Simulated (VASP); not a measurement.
# BiClO (P4/nmm) in VASP: further runs

Runs on BiClO. Level: PBEsol. Tasks: single point, relaxation of shape and atoms at fixed volume.

Everything below comes from runs of VASP 6.6.1. Logs are shortened: lines on timing, memory, paths and dates and some standing lists are left out, and cuts for length are marked.

### Step 1. The cell of the first run

The structure is tetragonal, space group P4/nmm (No. 129). The conventional cell has a = 3.878 Å, b = 3.878 Å, c = 7.817 Å, α = 90.00°, β = 90.00°, γ = 90.00°. Bi (site symmetry 4mm) has 4 O at 2.32 Å and 4 Cl at 3.06 Å within 3.1 Å. Cl (site symmetry 4mm) has 6 Bi at 3.06 to 3.94 Å and 4 O at 3.26 Å and 8 Cl at 3.77 to 3.88 Å within 4.0 Å. O (site symmetry -4m2) has 4 Bi at 2.32 Å and 4 O at 2.74 Å within 3.1 Å.

### Step 2. Single point, PBEsol (19.59 Å³/atom)

Contents of INCAR:

```
SYSTEM = BiClO
  ALGO = Normal
  EDIFF = 1E-6
  ENCUT = 520
  GGA = PS
  ISIF = 2
  ISMEAR = 0
  LASPH = .TRUE.
  LCHARG = .TRUE.
  LELF = .TRUE.
  LREAL = .FALSE.
  LVHAR = .TRUE.
  LWAVE = .FALSE.
  NBANDS = 37
  NELM = 80
  PREC = Accurate
  SIGMA = 0.02
```

Contents of KPOINTS:

```
k-points
0
G
  6 6 4
  0 0 0
```

Contents of POSCAR:

```
BiClO
1.0
    3.8782723676      0.0000000000      0.0000000000
    0.0000000000      3.8782723676      0.0000000000
    0.0000000000      0.0000000000      7.8165154029
Bi Cl O
2 2 2
Direct
    0.0000000000      0.5000000000      0.1618772170
    0.5000000000      0.0000000000      0.8381227830
    0.0000000000      0.5000000000      0.6654380469
    0.5000000000      0.0000000000      0.3345619531
    0.0000000000      0.0000000000      0.0000000000
    0.5000000000      0.5000000000      0.0000000000
```

Potentials or basis: VASP PAW PBE potentials, release 64 (Bi_d, Cl, O).

Run with:

```bash
> cat potpaw_PBE.64/Bi_d/POTCAR potpaw_PBE.64/Cl/POTCAR potpaw_PBE.64/O/POTCAR > POTCAR
> mpirun -np 1 vasp_std > vasp.out
```

OUTCAR:

```text
SYSTEM = BiClO
   EDIFF = 1E-6
   ENCUT = 520
   GGA = PS
   ISIF = 2
   ISMEAR = 0
   LASPH = .TRUE.
   LREAL = .FALSE.
   NELM = 80
   PREC = Accurate

 ion  position               nearest neighbor table
   1  0.000  0.500  0.162-   5 2.32   6 2.32   5 2.32   6 2.32   4 3.06   4 3.06   4 3.06   4 3.06
                             2 3.73   2 3.73   2 3.73   2 3.73
   2  0.500  0.000  0.838-   5 2.32   6 2.32   6 2.32   5 2.32   3 3.06   3 3.06   3 3.06   3 3.06
                             1 3.73   1 3.73   1 3.73   1 3.73
   3  0.000  0.500  0.665-   2 3.06   2 3.06   2 3.06   2 3.06
   4  0.500  0.000  0.335-   1 3.06   1 3.06   1 3.06   1 3.06
   5  0.000  0.000  0.000-   1 2.32   2 2.32   1 2.32   2 2.32
   6  0.500  0.500  0.000-   1 2.32   2 2.32   2 2.32   1 2.32

  LATTYP: Found a simple tetragonal cell.
 ALAT       =     3.8782723676
 C/A-ratio  =     2.0154632429

  Lattice vectors:

 A1 = (   3.8782723676,   0.0000000000,   0.0000000000)
 A2 = (   0.0000000000,   3.8782723676,   0.0000000000)
 A3 = (   0.0000000000,   0.0000000000,   7.8165154029)

Analysis of symmetry for initial positions (statically):
=====================================================================
 Subroutine PRICEL returns:
 Original cell was already a primitive cell.

 Routine SETGRP: Setting up the symmetry group for a
 simple tetragonal supercell.

 Subroutine GETGRP returns: Found 16 space group operations
 (whereof  8 operations were pure point group operations)
 out of a pool of 16 trial point group operations.

The static configuration has the point symmetry D_2d.
 The point group associated with its full space group is D_4h.

Analysis of symmetry for dynamics (positions and initial velocities):
=====================================================================
 Subroutine PRICEL returns:
 Original cell was already a primitive cell.

 Routine SETGRP: Setting up the symmetry group for a
 simple tetragonal supercell.

 Subroutine GETGRP returns: Found 16 space group operations
 (whereof  8 operations were pure point group operations)
 out of a pool of 16 trial point group operations.

The dynamic configuration has the point symmetry D_2d.
 The point group associated with its full space group is D_4h.

[... 105 lines left out ...]
   NELM   =     80;   NELMIN=  2; NELMDL= -5     # of ELM steps
   EDIFF  = 0.1E-05   stopping-criterion for ELM
   LREAL  =      F    real-space projection
   EDIFFG = 0.1E-04   stopping-criterion for IOM
   NSW    =      0    number of steps for IOM
   IBRION =     -1    ionic relax: 0-MD 1-quasi-New 2-CG
   NFREE  =      0    steps in history (QN), initial steepest desc. (CG)
   ISIF   =      2    stress and relaxation
   ISYM   =      2    0-nonsym 1-usesym 2-fastsym
   POTIM  = 0.5000    time-step for ionic-motion
   TEBEG  =    0.0;   TEEND  =   0.0 temperature during run
   PSTRESS=    0.0 pullay stress
   NELECT =      56.0000    total number of electrons
   NUPDOWN=      -1.0000    fix difference up-down
   EMIN   =  10.00;   EMAX   =-10.00  energy-range for DOS
   EFERMI =   0.00;   METHOD = LEGACY
   ISMEAR =     0;   SIGMA  =   0.02  broadening in eV -4-tet -1-fermi 0-gaus
   EFERMI_NEDOS =   21; number of points for ismear=-14 and -15
   IALGO  =     38    algorithm
   IMIX   =      4    mixing-type and parameters
     AMIX     =   0.40;   BMIX     =  1.00
     AMIX_MAG =   1.60;   BMIX_MAG =  1.00
  volume/ion in A,a.u.               =      19.59       132.23
  Fermi-wavevector in a.u.,A,eV,Ry     =   1.278520  2.416053 22.240270  1.634614
  Thomas-Fermi vector in A             =   2.411058
   LORBIT       =      0    0 simple, 1 ext, 2 COOP (PROOUT), +10 PAW based schemes
   GGA     = PS    functional components
   LHFCALC =     F    Hartree Fock is set to
   AEXX    =    0.0000 exact exchange contribution
   IVDW    =     0    specifies the selected vdW correction
   LEPSILON=     F    determine dielectric tensor
   LRPA    =     F    only Hartree local field effects (RPA)
 non-spin polarized calculation
 Gauss-broadening in eV      SIGMA  =   0.02
  energy-cutoff  :      520.00
  volume of cell :      117.57
 maximum number of plane-waves:      3180
 NGX is ok and might be reduce to    30
   NGX = 15   NGY = 15   NGZ = 29

 number of electron      56.0000004 magnetization

 Free energy of the ion-electron system (eV)
  ---------------------------------------------------
  ext. energy  EPLUGINS =         0.00000000
  ---------------------------------------------------
  free energy    TOTEN  =       -30.84076349 eV

  energy without entropy =      -30.84076349  energy(sigma->0) =      -30.84076349

 E-fermi :   4.1566     XC(G=0): -10.1705

 val. band max:        3.9698875862   @ k =   0.5000   0.0000   0.5000
 cond. band min:       6.5389541726   @ k =   0.0000   0.0000   0.5000
 fundamental gap:      2.5690665864
 Fermi energy:         4.1566493214

 k-point     1 :       0.0000    0.0000    0.0000
  band No.  band energies     occupation
      1     -17.8647      2.00000
      2     -17.6623      2.00000
      3     -17.6623      2.00000
      4     -17.6572      2.00000
      5     -17.6540      2.00000
      6     -17.6200      2.00000
[... 949 lines left out ...]
     36      13.7692      0.00000
     37      14.4370      0.00000

 [... further k-points ...]

------------------------ aborting loop because EDIFF is reached ----------------------------------------

  FORCE on cell =-STRESS in cart. coord.  units (eV):
  Direction    XX          YY          ZZ          XY          YZ          ZX
  --------------------------------------------------------------------------------------
  -------------------------------------------------------------------------------------
  Total       -0.7766719     -0.7766719     -0.6717130      0.0000000     -0.0000000      0.0000000
  in kB      -10.5842089    -10.5842089     -9.1538650      0.0000000     -0.0000000      0.0000000
  external PRESSURE =     -10.1074276 kB  Pullay stress =       0.0000000 kB

 VOLUME and BASIS-vectors are now :
 -----------------------------------------------------------------------------
  energy-cutoff  :      520.00
  volume of cell :      117.57
      direct lattice vectors                 reciprocal lattice vectors
     3.878272368  0.000000000  0.000000000     0.257846769  0.000000000  0.000000000
     0.000000000  3.878272368  0.000000000     0.000000000  0.257846769  0.000000000
     0.000000000  0.000000000  7.816515403     0.000000000  0.000000000  0.127934245

 POSITION                                       TOTAL-FORCE (eV/Angst)
 -----------------------------------------------------------------------------------
      0.00000      1.93914      1.26532        -0.000000     -0.000000      0.054148
      1.93914      0.00000      6.55120        -0.000000     -0.000000     -0.054148
      0.00000      1.93914      5.20141         0.000000     -0.000000     -0.003401
      1.93914      0.00000      2.61511        -0.000000      0.000000      0.003401
      0.00000      0.00000      0.00000        -0.000000     -0.000000      0.000000
      1.93914      1.93914      0.00000        -0.000000      0.000000      0.000000
 -----------------------------------------------------------------------------------
    total drift:                                0.000000      0.000000      0.000000

  FREE ENERGIE OF THE ION-ELECTRON SYSTEM (eV)
  ---------------------------------------------------
  free  energy   TOTEN  =       -30.8407634907 eV

  energy  without entropy=      -30.8407634907  energy(sigma->0) =      -30.84076349
```

Wall time 2 min (1 thread of Intel Xeon 6975P-C, shared host); peak memory 0.27 GiB.

Results:

- Free energy: -30.8408 eV
- Pressure: -1.0 GPa
- Largest force: 0.054 eV/Å
- Band gap on the k mesh: 2.57 eV (least direct gap 2.98 eV)

Forces on the atoms (eV/Å):
```
Bi   0.000  0.000  0.054
Bi   0.000  0.000 -0.054
Cl   0.000  0.000 -0.003
Cl   0.000  0.000  0.003
O    0.000  0.000  0.000
O    0.000  0.000  0.000
```

Caveat: the PAW data sets were made with another functional, which shifts forces and pressure a little; spin-orbit coupling is left out, which moves the levels of the heavy elements. A k mesh can miss the band edges.

### Step 3. Single point, PBEsol (20.33 Å³/atom)

This run uses another cell than the first one, of 20.33 Å³/atom.

Contents of INCAR:

```
SYSTEM = BiClO
PREC = Accurate
ENCUT = 520
EDIFF = 1E-7
ISMEAR = 0
SIGMA = 0.02
LREAL = .False.
LASPH = .True.
NELM = 100
ALGO = Normal
ISIF = 2
LWAVE = .False.
LCHARG = .False.
GGA = PS
NBANDS = 37
```

Contents of KPOINTS:

```
regular mesh
0
Gamma
  6 6 4
  0 0 0
```

Contents of POSCAR:

```
BiClO
1.0
    3.8699278515      0.0000000000      0.0000000000
    0.0000000000      3.8699278515      0.0000000000
    0.0000000000      0.0000000000      8.1464966455
Bi Cl O
2 2 2
Direct
    0.0000000000      0.5000000000      0.1556884791
    0.5000000000      0.0000000000      0.8443115209
    0.0000000000      0.5000000000      0.6772629295
    0.5000000000      0.0000000000      0.3227370705
    0.0000000000      0.0000000000      0.0000000000
    0.5000000000      0.5000000000      0.0000000000
```

Potentials or basis: VASP PAW PBE potentials, release 64 (Bi_d, Cl, O).

Run with:

```bash
> cat potpaw_PBE.64/Bi_d/POTCAR potpaw_PBE.64/Cl/POTCAR potpaw_PBE.64/O/POTCAR > POTCAR
> mpirun -np 1 vasp_std > vasp.out
```

Run time: 2.1 min. Hardware: 1 thread of Intel Xeon 6975P-C, shared host; peak memory 0.29 GiB.

The run converged. Its results:

* Free energy: -30.8153 eV
* Pressure: -1.0 GPa
* Largest force: 0.042 eV/Å
* Band gap on the k mesh: 2.62 eV (least direct gap 3.13 eV)

Forces in eV/Å, atoms in the order of the input:
```
Bi   0.000  0.000  0.042
Bi   0.000  0.000 -0.042
Cl   0.000  0.000  0.003
Cl   0.000  0.000 -0.003
O    0.000  0.000  0.000
O    0.000  0.000  0.000
```

Stress tensor (GPa, compression positive):
```
-1.01  0.00  0.00
 0.00 -1.01  0.00
 0.00  0.00 -0.86
```

Levels at points of the mesh, in eV from the valence-band top:
```csv
k point,band 25,band 26,band 27,band 28,band 29,band 30,band 31,band 32
"(0.00, 0.00, 0.00)",-1.07,-1.07,-0.95,-0.64,2.79,3.36,5.35,5.35
"(0.50, 0.00, 0.00)",-0.84,-0.84,-0.01,-0.01,4.53,4.53,5.30,5.30
"(0.50, 0.50, 0.00)",-0.82,-0.82,-0.59,-0.59,4.10,4.10,5.66,5.66
"(0.00, 0.00, 0.50)",-0.90,-0.90,-0.58,-0.50,2.62,2.92,5.31,5.31
"(0.50, 0.00, 0.50)",-0.75,-0.75,0.00,0.00,4.42,4.42,5.33,5.33
"(0.50, 0.50, 0.50)",-1.03,-1.03,-0.59,-0.59,4.37,4.37,5.81,5.81
```

Caveat: the PAW data sets were made with another functional, which shifts forces and pressure a little; spin-orbit coupling is left out, which moves the levels of the heavy elements; this functional lacks dispersion, which binds the layers, so the pressure and a relaxed spacing across them are unreliable.

### Step 4. Relaxation of shape and atoms at fixed volume, PBEsol (16.27 Å³/atom)

This run uses another cell than the first one, of 16.27 Å³/atom.

Contents of INCAR:

```
SYSTEM = BiClO
ALGO = Normal ; EDIFF = 1E-6
EDIFFG = -0.01 ; ENCUT = 600
GGA = PS ; IBRION = 2
ISIF = 4 ; ISMEAR = 0
LASPH = .TRUE. ; LCHARG = .FALSE.
LREAL = .FALSE. ; LWAVE = .FALSE.
NELM = 60 ; NSW = 50
PREC = Accurate ; SIGMA = 0.02
```

Contents of KPOINTS:

```
k-points
0
G
  6 6 4
  0 0 0
```

Contents of POSCAR:

```
BiClO
1.0
    3.7786152091      0.0000000000      0.0000000000
    0.0000000000      3.7786152091      0.0000000000
    0.0000000000      0.0000000000      6.8359876615
Bi Cl O
2 2 2
Direct
    0.0000000000      0.5000000000      0.1816679958
    0.5000000000      0.0000000000      0.8183320042
    0.0000000000      0.5000000000      0.6381636353
    0.5000000000      0.0000000000      0.3618363647
    0.0000000000      0.0000000000      0.0000000000
    0.5000000000      0.5000000000      0.0000000000
```

Run with:

```bash
> cat potpaw_PBE.64/Bi_d/POTCAR potpaw_PBE.64/Cl/POTCAR potpaw_PBE.64/O/POTCAR > POTCAR
> mpirun -np 1 vasp_std > vasp.out
```

Run time: 5.8 min. Hardware: 1 thread of Intel Xeon 6975P-C, shared host; peak memory 0.29 GiB.

It converged, with:

| Quantity | Value |
| --- | --- |
| Free energy | -30.4926 eV |
| Energy gained by relaxing | 1.9 meV/atom |
| Ionic steps | 8 |
| Pressure after relaxing | 11.1 GPa |
| Largest force after relaxing | 0.008 eV/Å |
| Band gap on the k mesh | 2.70 eV (least direct gap 2.91 eV) |

Forces on the atoms (eV/Å):
```
Bi   0.000  0.000  0.000
Bi   0.000  0.000  0.000
Cl   0.000  0.000 -0.008
Cl   0.000  0.000  0.008
O    0.000  0.000  0.000
O    0.000  0.000  0.000
```

Stress tensor (GPa, compression positive):
```
11.10  0.00  0.00
 0.00 11.10  0.00
 0.00  0.00 11.18
```

The path:
```tsv
step	energy change (eV)	largest force (eV/Å)	pressure (GPa)	volume (Å³)
1	0.0000	0.4680	12.12	97.60
2	-0.0102	0.0731	11.18	97.60
3	-0.0102	0.0726	11.23	97.60
4	-0.0113	0.0418	11.19	97.60
5	-0.0116	0.0142	11.15	97.60
6	-0.0116	0.0115	11.13	97.60
7	-0.0116	0.0103	11.13	97.60
8	-0.0116	0.0080	11.13	97.60
```

Final structure:
```cif
data_structure
_symmetry_space_group_name_H-M 'P 1'
_symmetry_Int_Tables_number 1
_cell_length_a 3.7899
_cell_length_b 3.7899
_cell_length_c 6.7954
_cell_angle_alpha 90.000
_cell_angle_beta 90.000
_cell_angle_gamma 90.000
_cell_volume 97.60
loop_
_atom_site_label
_atom_site_type_symbol
_atom_site_fract_x
_atom_site_fract_y
_atom_site_fract_z
_atom_site_occupancy
Bi1 Bi 0.00000 0.50000 0.18480 1
Bi2 Bi 0.50000 0.00000 0.81520 1
Cl1 Cl 0.00000 0.50000 0.63656 1
Cl2 Cl 0.50000 0.00000 0.36344 1
O1 O 0.00000 0.00000 0.00000 1
O2 O 0.50000 0.50000 0.00000 1
```

Levels at points of the mesh, in eV from the valence-band top:
```tsv
k point	band 26	band 27	band 28	band 29	band 30	band 31
(0.00, 0.00, 0.00)	-1.32	-1.32	-0.76	3.74	4.35	5.46
(0.50, 0.00, 0.00)	-1.25	-0.10	-0.10	4.61	4.61	5.08
(0.50, 0.50, 0.00)	-0.71	-0.67	-0.67	4.39	4.39	6.30
(0.00, 0.00, 0.50)	-1.16	-0.61	-0.21	2.70	3.30	5.65
(0.50, 0.00, 0.50)	-0.87	-0.23	-0.23	4.33	4.33	5.27
(0.50, 0.50, 0.50)	-2.06	-0.67	-0.67	4.85	4.85	6.68
```

Caveat: the PAW data sets were made with another functional, which shifts forces and pressure a little; spin-orbit coupling is left out, which moves the levels of the heavy elements. A k mesh can miss the band edges.

### Step 5. The runs side by side

```csv
task,cell,cutoff (eV),gap on the mesh (eV),pressure (GPa),largest force (eV/Å)
single point,"a = 3.878, b = 3.878, c = 7.817 Å, 6 atoms, atomic positions A",520,2.57,-1.0,0.05
single point,"a = 3.870, b = 3.870, c = 8.146 Å, 6 atoms, atomic positions B",520,2.62,-1.0,0.04
relaxation of shape and atoms at fixed volume,"relaxed from a = 3.779, b = 3.779, c = 6.836 Å, 6 atoms, atomic positions C",600,2.70,11.1,0.01
```

Alike in all rows: level PBEsol; potentials or basis VASP PAW PBE potentials, release 64 (Bi_d, Cl, O); no spin polarisation; k mesh 6 × 6 × 4; smearing gaussian 0.02 eV.

Caveats: the PAW data sets were made with another functional, which shifts forces and pressure a little; spin-orbit coupling is left out, which moves the levels of the heavy elements; this functional lacks dispersion, which binds the layers, so the pressure and a relaxed spacing across them are unreliable (at least some runs).

Absolute energies hang on the potentials; compare differences alone.
